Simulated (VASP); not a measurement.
LaAl2:

```xyz
6
Lattice="0.0000 4.0645 4.0645 4.0645 0.0000 4.0645 4.0645 4.0645 0.0000" Properties=species:S:1:pos:R:3 pbc="T T T"
La    4.0645    4.0645    4.0645
La    6.0967    6.0967    6.0967
Al    1.0161    1.0161    1.0161
Al    1.0161    3.0483    3.0483
Al    3.0483    1.0161    3.0483
Al    3.0483    3.0483    1.0161
```

* Program: VASP 6.6.1
* Task: relaxation of cell and atoms
* Functional: PBEsol
* Potentials or basis: VASP PAW PBE potentials, release 64 (La, Al)
* Cutoff: 500 eV
* k mesh: 5 × 5 × 5
* Occupations: fermi-dirac, width 0.1 eV
* Spin: no spin polarisation

At the start: pressure -1.7 GPa; volume 22.38 Å³/atom.

Where does the relaxation end?

Over 3 steps the energy falls by 3.1 meV/atom and the volume is 21.81 Å³/atom (-2.5 %); space group Fd-3m (No. 227, to 0.1 Å) before and after.

Step by step:
```tsv
step	energy change (eV)	largest force (eV/Å)	pressure (GPa)	volume (Å³)
1	0.0000	0.0000	-1.73	134.29
2	-0.0161	0.0000	0.70	129.64
3	-0.0188	0.0000	0.01	130.89
```

Final structure:
```yaml
crystal:
  lattice:
    - [0.00000, 4.02988, 4.02988]
    - [4.02988, 0.00000, 4.02988]
    - [4.02988, 4.02988, 0.00000]
  atoms:
    - { symbol: La, position: [0.50000, 0.50000, 0.50000] }
    - { symbol: La, position: [0.75000, 0.75000, 0.75000] }
    - { symbol: Al, position: [0.12500, 0.12500, 0.12500] }
    - { symbol: Al, position: [0.62500, 0.12500, 0.12500] }
    - { symbol: Al, position: [0.12500, 0.62500, 0.12500] }
    - { symbol: Al, position: [0.12500, 0.12500, 0.62500] }
```

Caveat: the PAW data sets were made with another functional, which shifts forces and pressure a little.

The PBEsol cell relaxation behind this (6 atoms in its input) took 2.2 min (wall time) on one MPI rank of Intel Xeon Platinum 8488C (Sapphire Rapids). The command was `mpirun -np 1 vasp_std > vasp.out`. The host was shared, so the time is rough.
